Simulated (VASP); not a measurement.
**The (2 1 0) face of Li (space group 229): relaxation and electronic structure**

How does the (2 1 0) face of Li (space group 229) behave as a surface?

Main program and level: VASP 6.6.1; PBEsol; plane waves and PAW (Li).

This is a report of a sequence of runs, with most program output left out.

## 1. Starting point

The cell holds 12 atoms: 12 Li. Cell: a = 3.509 Å, b = 7.847 Å, c = 21.632 Å, α = 90.0°, β = 90.0°, γ = 90.0°. It derives from Li (Lithium). Vacuum lies along c.

As a file:

```cif
data_structure
_symmetry_space_group_name_H-M 'P 1'
_symmetry_Int_Tables_number 1
_cell_length_a 3.5093
_cell_length_b 7.8470
_cell_length_c 21.6317
_cell_angle_alpha 90.000
_cell_angle_beta 90.000
_cell_angle_gamma 90.000
_cell_volume 595.69
loop_
_atom_site_label
_atom_site_type_symbol
_atom_site_fract_x
_atom_site_fract_y
_atom_site_fract_z
_atom_site_occupancy
Li1 Li 0.00000 0.31667 0.69952 1
Li2 Li 0.50000 0.01667 0.66324 1
Li3 Li 0.00000 0.71667 0.62696 1
Li4 Li 0.50000 0.41667 0.59069 1
Li5 Li 0.00000 0.11667 0.55441 1
Li6 Li 0.50000 0.81667 0.51814 1
Li7 Li 0.00000 0.51667 0.48186 1
Li8 Li 0.50000 0.21667 0.44559 1
Li9 Li 0.00000 0.91667 0.40931 1
Li10 Li 0.50000 0.61667 0.37304 1
Li11 Li 0.00000 0.31667 0.33676 1
Li12 Li 0.50000 0.01667 0.30048 1
```

## 2. Surface relaxation

The free atoms relax, while those held by selective dynamics keep their cut positions.

INCAR

```
SYSTEM = Li
PREC = Normal
ENCUT = 300
EDIFF = 1E-05
NELM = 120
ISMEAR = 0
SIGMA = 0.05
LREAL = .FALSE.
ALGO = Fast
GGA = PS
NBANDS = 18
LORBIT = 11
LWAVE = .FALSE.
LCHARG = .FALSE.
KPAR = 2
NCORE = 2
IBRION = 2
NSW = 40
ISIF = 2
EDIFFG = -0.03
POTIM = 0.4
MAXMIX = 40
IDIPOL = 3
LDIPOL = .TRUE.
DIPOL = 0.5 0.5 0.5
```

POSCAR

```
Li
1.0
    3.5093000000      0.0000000000      0.0000000000
    0.0000000000      7.8470333534      0.0000000000
    0.0000000000      0.0000000000     21.6317366888
Li
12
Selective dynamics
Direct
    1.0000000000      0.3166666670      0.6995155730  T T T
    0.5000000000      0.0166666670      0.6632400140  T T T
    1.0000000000      0.7166666670      0.6269644560  T T T
    0.5000000000      0.4166666670      0.5906888970  T T T
    1.0000000000      0.1166666670      0.5544133380  F F F
    0.5000000000      0.8166666670      0.5181377790  F F F
    1.0000000000      0.5166666670      0.4818622210  F F F
    0.5000000000      0.2166666670      0.4455866620  F F F
    1.0000000000      0.9166666670      0.4093111030  T T T
    0.5000000000      0.6166666670      0.3730355440  T T T
    1.0000000000      0.3166666670      0.3367599860  T T T
    0.5000000000      0.0166666670      0.3004844270  T T T
```

KPOINTS

```
Automatic mesh
0
Gamma
7 3 1
0 0 0
```

The projector-augmented-wave data sets are Li (PBE family, release 64).

The run is started by

```sh
$ mpirun -np 4 vasp_std
```

Run time: 20 s. Hardware: 4 MPI ranks of Intel Xeon 6975P-C (Granite Rapids), shared host; peak memory 0.68 GiB; 77 s of CPU time.

The PAW data sets were made with PBE, which is usual practice but a small mismatch for other functionals. The run keeps the 4 symmetry operations of its start, so it cannot find a distortion of lower symmetry.

The steps of the relaxation:

| step | energy less that of the first step (eV) | largest force (eV/Å) |
| --- | --- | --- |
| 1 | 0.0000 | 0.1653 |
| 2 | -0.0040 | 0.1613 |
| 3 | -0.0152 | 0.1504 |
| 4 | -0.0351 | 0.1270 |
| 5 | -0.0632 | 0.0844 |
| 6 | -0.0634 | 0.1524 |
| 7 | -0.0734 | 0.1149 |
| 8 | -0.0814 | 0.0708 |
| 9 | -0.0872 | 0.0485 |
| 10 | -0.0876 | 0.0541 |
| 11 | -0.0915 | 0.0414 |
| 12 | -0.0955 | 0.0218 |

The atoms that moved most (Å):

| atom | dx | dy | dz | length |
| --- | --- | --- | --- | --- |
| Li12 | 0.000 | -0.236 | 0.213 | 0.318 |
| Li1 | 0.000 | 0.236 | -0.213 | 0.318 |
| Li4 | 0.000 | -0.076 | -0.156 | 0.174 |
| Li9 | 0.000 | 0.076 | 0.156 | 0.174 |
| Li2 | 0.000 | 0.067 | -0.151 | 0.165 |
| Li11 | 0.000 | -0.067 | 0.151 | 0.165 |
| Li3 | 0.000 | -0.094 | -0.103 | 0.139 |
| Li10 | 0.000 | 0.094 | 0.103 | 0.139 |

The relaxed structure:

```
Li
1.0
     3.50930    0.00000    0.00000
     0.00000    7.84703    0.00000
     0.00000    0.00000   21.63174
Li
12
Cartesian
  3.5093 2.7213 14.9190
  1.7547 0.1975 14.1960
  3.5093 5.5297 13.4598
  1.7547 3.1936 12.6213
  3.5093 0.9155 11.9929
  1.7547 6.4084 11.2082
  3.5093 4.0543 10.4235
  1.7547 1.7002 9.6388
  3.5093 7.2691 9.0104
  1.7547 4.9330 8.1720
  3.5093 2.4181 7.4357
  1.7547 -0.1056 6.7128
```

This step gave:

```yaml
electronic_cycles: 72
electrons: 12
free_energy_toten: -21.67 eV
energy_at_zero_smearing: -21.66 eV
fermi_energy: -1.494 eV
metallic: yes
dipole_moment: 0, 0, 0 e·Å
```

The run ended after 12 ionic steps, 0.096 eV below its first step, once the forces on the free atoms met EDIFFG = -0.03.

## 3. Potential and states of the slab

A static run writes the electrostatic potential without exchange and correlation (LVHAR), which is flat in the vacuum and gives the level to count from. The dipole correction cancels the field that unlike faces would set up across the vacuum.

INCAR

```
SYSTEM = Li
PREC = Normal
ENCUT = 300
EDIFF = 1E-06
NELM = 120
ISMEAR = 0
SIGMA = 0.05
LREAL = .FALSE.
ALGO = Fast
GGA = PS
NBANDS = 34
LORBIT = 11
LWAVE = .FALSE.
LCHARG = .TRUE.
IDIPOL = 3
LDIPOL = .TRUE.
DIPOL = 0.5 0.5 0.5
LVHAR = .TRUE.
LVACPOTAV = .TRUE.
LELF = .TRUE.
NEDOS = 1500
```

POSCAR

```
Li
1.0
    3.5093000000      0.0000000000      0.0000000000
    0.0000000000      7.8470333534      0.0000000000
    0.0000000000      0.0000000000     21.6317366888
Li
12
Direct
    0.0000000000      0.3467908799      0.6896796935
    0.5000000000      0.0251729881      0.6562589504
    0.0000000000      0.7046863521      0.6222238755
    0.5000000000      0.4069868542      0.5834632773
    0.0000000000      0.1166666670      0.5544133380
    0.5000000000      0.8166666670      0.5181377790
    0.0000000000      0.5166666670      0.4818622210
    0.5000000000      0.2166666670      0.4455866620
    0.0000000000      0.9263464798      0.4165367227
    0.5000000000      0.6286469819      0.3777761245
    0.0000000000      0.3081603459      0.3437410496
    0.5000000000      0.9865424541      0.3103203065
```

KPOINTS is that of step 2.

KPOINTS_OPT

```
Line mode
14
Line-mode
Reciprocal
  0.00000000   0.00000000   0.00000000 GAMMA
  0.50000000   0.00000000   0.00000000 X

  0.50000000   0.00000000   0.00000000 X
  0.50000000   0.50000000   0.00000000 S

  0.50000000   0.50000000   0.00000000 S
  0.00000000   0.50000000   0.00000000 Y

  0.00000000   0.50000000   0.00000000 Y
  0.00000000   0.00000000   0.00000000 GAMMA

  0.00000000   0.00000000   0.00000000 GAMMA
  0.50000000   0.50000000   0.00000000 S
```

The run is started by

```sh
$ mpirun -np 4 vasp_std
```

The job ended after 32 s (4 MPI ranks; peak memory 0.64 GiB).

This step gave:

* electronic cycles: 20
* Fermi energy: -1.493 eV
* DOS at the Fermi level: 8.430 states/eV/cell
* vacuum levels: 1.544, 1.544 eV
* work functions of the upper and lower face: 3.037, 3.037 eV

The electronic bands at the labelled points (eV, zero at the Fermi level; # counts the bands kept):

| point | #3 | #4 | #5 | #6 | #7 | #8 | #9 | #10 |
| --- | --- | --- | --- | --- | --- | --- | --- | --- |
| Γ | -1.64 | -1.48 | -1.40 | -0.78 | -0.74 | -0.30 | 0.37 | 0.54 |
| 0.46 of the way | -1.15 | -1.00 | -0.90 | -0.30 | -0.28 | 0.22 | 0.86 | 0.98 |
| X | -0.35 | -0.35 | 0.29 | 0.29 | 0.56 | 0.56 | 0.78 | 0.78 |
| 0.46 of the way | -0.28 | -0.28 | -0.06 | -0.06 | 0.42 | 0.42 | 0.73 | 0.73 |
| S | -0.53 | -0.53 | -0.09 | -0.09 | 0.11 | 0.11 | 0.79 | 0.79 |
| 0.46 of the way | -1.63 | -1.35 | -0.57 | -0.17 | 0.75 | 0.95 | 1.15 | 1.28 |
| Y | -2.28 | -2.01 | -1.23 | -0.82 | 0.07 | 0.27 | 0.36 | 0.69 |
| 0.46 of the way | -2.33 | -1.63 | -1.39 | -0.49 | -0.39 | -0.13 | 0.28 | 0.71 |
| Γ | -1.64 | -1.48 | -1.40 | -0.78 | -0.74 | -0.30 | 0.37 | 0.54 |
| 0.46 of the way | -1.74 | -1.07 | -0.89 | -0.08 | 0.08 | 0.36 | 0.66 | 1.31 |
| S | -0.53 | -0.53 | -0.09 | -0.09 | 0.11 | 0.11 | 0.79 | 0.79 |

The density of states has structure finer than the step of the table below, so its rows give means over 0.25 eV, whole bins alone (the curve runs from -3.90 to 7.97 eV). Peaks (eV: height): total 0.682: 16.3, 3.477: 16.7, 3.739: 15.6, 4.525: 17.6, 4.831: 20.9, 5.573: 15.1, 6.054: 15.0; Li s -2.375: 1.12, -1.763: 0.794, -1.632: 0.858, -0.584: 0.840, 3.477: 1.08, 5.748: 0.769, 6.054: 0.772; Li p 0.639: 2.61, 1.556: 2.09, 3.477: 2.01, 3.739: 1.91, 4.831: 2.31, 6.578: 2.02, 7.538: 2.21.

Means over bins of 0.043 eV. The density of states by energy, zero at the Fermi level; means over each step; values in states/eV/cell:

| energy (eV) | total | Li s | Li p |
| --- | --- | --- | --- |
| -3.75 | 0 | 0 | 0 |
| -3.50 | 0.0417 | 0.00774 | 2.8e-4 |
| -3.25 | 1.14 | 0.205 | 0.0153 |
| -3.00 | 2.09 | 0.363 | 0.0464 |
| -2.75 | 0.462 | 0.0757 | 0.0135 |
| -2.50 | 3.90 | 0.603 | 0.161 |
| -2.25 | 3.82 | 0.567 | 0.185 |
| -2.00 | 0.427 | 0.0569 | 0.0262 |
| -1.75 | 4.78 | 0.609 | 0.340 |
| -1.50 | 5.03 | 0.601 | 0.394 |
| -1.25 | 3.49 | 0.379 | 0.281 |
| -1.00 | 3.81 | 0.378 | 0.379 |
| -0.75 | 5.68 | 0.512 | 0.633 |
| -0.50 | 4.51 | 0.387 | 0.448 |
| -0.25 | 4.35 | 0.291 | 0.575 |
| 0.00 | 8.57 | 0.499 | 1.17 |
| 0.25 | 6.68 | 0.287 | 1.02 |
| 0.50 | 6.91 | 0.232 | 1.11 |
| 0.75 | 8.56 | 0.267 | 1.29 |
| 1.00 | 6.32 | 0.117 | 1.01 |
| 1.25 | 4.65 | 0.0773 | 0.845 |
| 1.50 | 7.19 | 0.132 | 1.27 |
| 1.75 | 3.49 | 0.0606 | 0.606 |
| 2.00 | 5.15 | 0.109 | 0.763 |
| 2.25 | 4.66 | 0.124 | 0.721 |
| 2.50 | 3.17 | 0.148 | 0.403 |
| 2.75 | 5.55 | 0.244 | 0.728 |
| 3.00 | 9.19 | 0.295 | 1.00 |
| 3.25 | 4.75 | 0.290 | 0.354 |
| 3.50 | 12.1 | 0.704 | 1.33 |
| 3.75 | 11.2 | 0.567 | 1.31 |
| 4.00 | 7.30 | 0.265 | 0.691 |
| 4.25 | 8.28 | 0.373 | 1.01 |
| 4.50 | 11.9 | 0.497 | 1.31 |
| 4.75 | 12.2 | 0.382 | 1.55 |
| 5.00 | 9.12 | 0.304 | 0.891 |
| 5.25 | 8.92 | 0.267 | 0.981 |
| 5.50 | 12.1 | 0.443 | 1.51 |
| 5.75 | 11.1 | 0.500 | 1.46 |
| 6.00 | 9.50 | 0.478 | 1.09 |
| 6.25 | 10.5 | 0.558 | 1.37 |
| 6.50 | 9.20 | 0.460 | 1.45 |
| 6.75 | 6.52 | 0.347 | 1.04 |
| 7.00 | 5.68 | 0.312 | 0.877 |
| 7.25 | 6.03 | 0.253 | 1.09 |
| 7.50 | 4.39 | 0.243 | 0.981 |
| 7.75 | 2.69 | 0.173 | 0.645 |

The planar average of the electrostatic potential oscillates, so the rows of the table below give means over windows of 1 Å about each position, cut where the curve ends. Its maxima inside the range that stand out by 2 % of the span (Å: eV): 8.6: -0.239, 11.2: -0.245, 13.1: -0.239. Its minima: 7.2: -0.691, 9.4: -0.586, 12.3: -0.586, 14.4: -0.691.

Zero at the Fermi level. Planar average of the electrostatic potential against height; means over each step:

| height (Å) | planar average of the electrostatic potential (eV) |
| --- | --- |
| 0 | 3.04 |
| 1 | 3.04 |
| 2 | 3.04 |
| 3 | 3.03 |
| 4 | 2.99 |
| 5 | 2.75 |
| 6 | 1.52 |
| 7 | -0.438 |
| 8 | -0.438 |
| 9 | -0.410 |
| 10 | -0.372 |
| 11 | -0.267 |
| 12 | -0.476 |
| 13 | -0.303 |
| 14 | -0.578 |
| 15 | 0.0930 |
| 16 | 2.19 |
| 17 | 2.89 |
| 18 | 3.01 |
| 19 | 3.03 |
| 20 | 3.04 |
| 21 | 3.04 |

Density of states in the PAW spheres, an atom over height of the layer and energy from the Fermi level.

Ten even steps from '_' (0.000 states/eV) to '@' (0.147 states/eV), each cell a mean:
```
**##****##****##****##**
####%%@@@@@@@@@@@@%%####
========--------========
++**++**++++++++**++**++
------====----====------
====++**++****++**++====
..::..::........::..::..
--==--++++====++++--==--
......::::....::::......
__....::::::::::::....__
________________________
________________________
________________________
________________________
________________________
________________________
________________________
________________________
________________________
________________________
________________________
________________________
```
Columns: height of the layer (Å) from 6.7 to 14.9 (not evenly spaced); rows upwards: energy from the Fermi level (eV) from -7.9 to 0.5.

Force by atom:

| atom | x (eV/Å) | y (eV/Å) | z (eV/Å) | size |
| --- | --- | --- | --- | --- |
| Li1 | 0.0000 | 0.0004 | -0.0215 | 0.0215 |
| Li2 | 0.0000 | -0.0114 | 0.0055 | 0.0126 |
| Li3 | 0.0000 | 0.0099 | -0.0026 | 0.0103 |
| Li4 | 0.0000 | 0.0202 | 0.0023 | 0.0203 |
| Li5 | 0.0000 | -0.0350 | -0.0297 | 0.0459 |
| Li6 | 0.0000 | -0.0044 | 0.0668 | 0.0670 |
| Li7 | 0.0000 | 0.0044 | -0.0668 | 0.0670 |
| Li8 | 0.0000 | 0.0350 | 0.0297 | 0.0459 |
| Li9 | 0.0000 | -0.0202 | -0.0023 | 0.0203 |
| Li10 | 0.0000 | -0.0099 | 0.0026 | 0.0103 |
| Li11 | 0.0000 | 0.0114 | -0.0055 | 0.0126 |
| Li12 | 0.0000 | -0.0004 | 0.0215 | 0.0215 |

Electrostatic potential energy in the cb plane at fractional x = 0.000, with atoms of Li within 0.2 Å of it. With pseudopotentials it is smooth inside the atoms' cores, unlike the true potential.

Ten even steps from '0' (-20 eV) to '9' (2 eV), each cell a mean:
```
99999999999861005899998899999999999999999999
99999999999850004899999999999999999999999999
99999999999873126899999999989999999999999999
99999999999987678999999987778899999999999999
99999999999998889999999974225899999999999999
99999999999999999999999861003789999999999999
99999999999999999989999861003789999999999999
99999999999999998777899975236899999999999999
99999999999999987313789998778899999999999999
99999999999999985000589999989999999999999999
99999999999999985000589999998877889999999999
99999998877899987434789999998645688999999999
99999998643579998878899999986200478999999999
99999987400168999999999999986100268999999999
99999987300068999999999999987300478999999999
99999997521378999999988889998655788999999999
99999998766789999999864478999888899999999999
99999999988999999998620048999999999999999999
99999999999999999998610037999999999999999999
99999999999998888998731158999999999999999999
99999999999985457899876689999999999999999999
```
Columns run along c (16.0 Å, from fractional 0.18 to 0.92 of the cell; values clipped at the 3rd and 97th percentile), rows up along b (7.8 Å). Atoms in or near the plane, at fractional coordinates: Li at (0.69, 0.35), Li at (0.62, 0.70), Li at (0.55, 0.12), Li at (0.48, 0.52), Li at (0.42, 0.93), Li at (0.34, 0.31).

Valence density in the cb plane at fractional x = 0.000, with atoms of Li within 0.2 Å of it. It is the smooth field of the valence electrons, not physical close to the nuclei.

Ten even steps from '0' (0.000 e/Å³) to '9' (0.059 e/Å³), each cell a mean:
```
00011346789874446888888889988653210000000000
00011245688864345788888899987643210000000000
00001234677865456888888899887542110000000000
00001123567776677888888888765532110000000000
00000123456788888888888875444432100000000000
00000112356788888888888864333332110000000000
00000112345788888888888874333332110000000000
00000012345788888767889986544432110000000000
00000012346788886545789998776543210000000000
00000012356789886434689999988654211000000000
00000012356889986434689999998754221000000000
00000112346789987555789999998643221000000000
00000112234689988777899999997433111100000000
00000122233478998888899999997323211100000000
00001122233368998888888999998533221100000000
00001233444579998888887889999754321100000000
00001235667889998888765678999875431100000000
00011246789999999888654458999875421100000000
00011346899999989988643457999875321000000000
00012356899998888888754468998764321000000000
00012346899986567888876679998754211000000000
```
Columns run along c (16.0 Å, from fractional 0.18 to 0.92 of the cell), rows up along b (7.8 Å). Atoms in or near the plane, at fractional coordinates: Li at (0.69, 0.35), Li at (0.62, 0.70), Li at (0.55, 0.12), Li at (0.48, 0.52), Li at (0.42, 0.93), Li at (0.34, 0.31).

ELF in the cb plane at fractional x = 0.000, with atoms of Li within 0.2 Å of it. It is the smooth field of the valence electrons, not physical close to the nuclei.

Ten even steps from '0' (0.00) to '9' (0.87), each cell a mean:
```
12467899998520001477655677888887643110000000
12457899987510001467766778888876532100000000
12356788887520002567777777888776431100000000
01245678887642224677777765445554321000000000
01134567777766566777777641001233321000000000
00123456677777777777777520000123221000000000
00012345677777776656677620000133321100000000
00011235677787764323577752112455432100000000
00001235678888752000267776556776543210000000
00001235678888741000157888888877643210000000
00001234678888751000157888888764433211000000
00001223345788763101367788887410112211000000
00011111001367765334677777874100001111000000
00011210000036776666777777763000001211000000
00122321000026777777776677774100012221000000
01234443100136777777654456777532233321000000
01245677644467777776410135788877665421000000
12356889988777777775200014788998875421000000
12467899999876667775200003788998865321000000
12468999999864446776300015788888764311000000
12468999998741013676521246888887653210000000
```
Columns run along c (16.0 Å, from fractional 0.18 to 0.92 of the cell), rows up along b (7.8 Å). Atoms in or near the plane, at fractional coordinates: Li at (0.69, 0.35), Li at (0.62, 0.70), Li at (0.55, 0.12), Li at (0.48, 0.52), Li at (0.42, 0.93), Li at (0.34, 0.31).

The map of layer states is cut here 0.5 eV above the Fermi level, so it leaves out the states above that.

The vacuum level lies 3.04 eV above the Fermi level at the upper face; both faces agree, as the slab has next to no dipole.

The program found no field-free point at its default tolerance, but its printed level agrees with the flat part of the planar average.

On this mesh the fine structure of the density of states is sampling noise, and high empty states may be cut by the number of bands.

## 4. Derived quantities

This step: slab, PBEsol; plane waves and PAW (VASP 6.6.1).

Derived from the runs above.

## 5. What came out

```
work function of the clean slab : 3.04 eV
```

What this shows: The work function is 3.04 eV at both faces. The atom that ends on top (Li) moved inwards by 0.21 Å. The cell in the plane was kept as given and was not relaxed here.

[Lines on the potential files, build, host, timing and source positions are cut from VASP's logs without a mark.]

[Logs are printed without paths, hosts, clocks, repeated set-up lines and the standing remarks that a program may print on its own settings, such as how far it seeks lower states.]

[Hosts, paths, dates, database ids (printed as entryN), source tags and the programs' standing remarks are cut or masked in the printed files.]

[Runs that stopped without an error message from VASP are left out.]

[In band tables of VASP the shares of atoms and orbitals are scaled to a sum of 1 inside the atoms' spheres.]
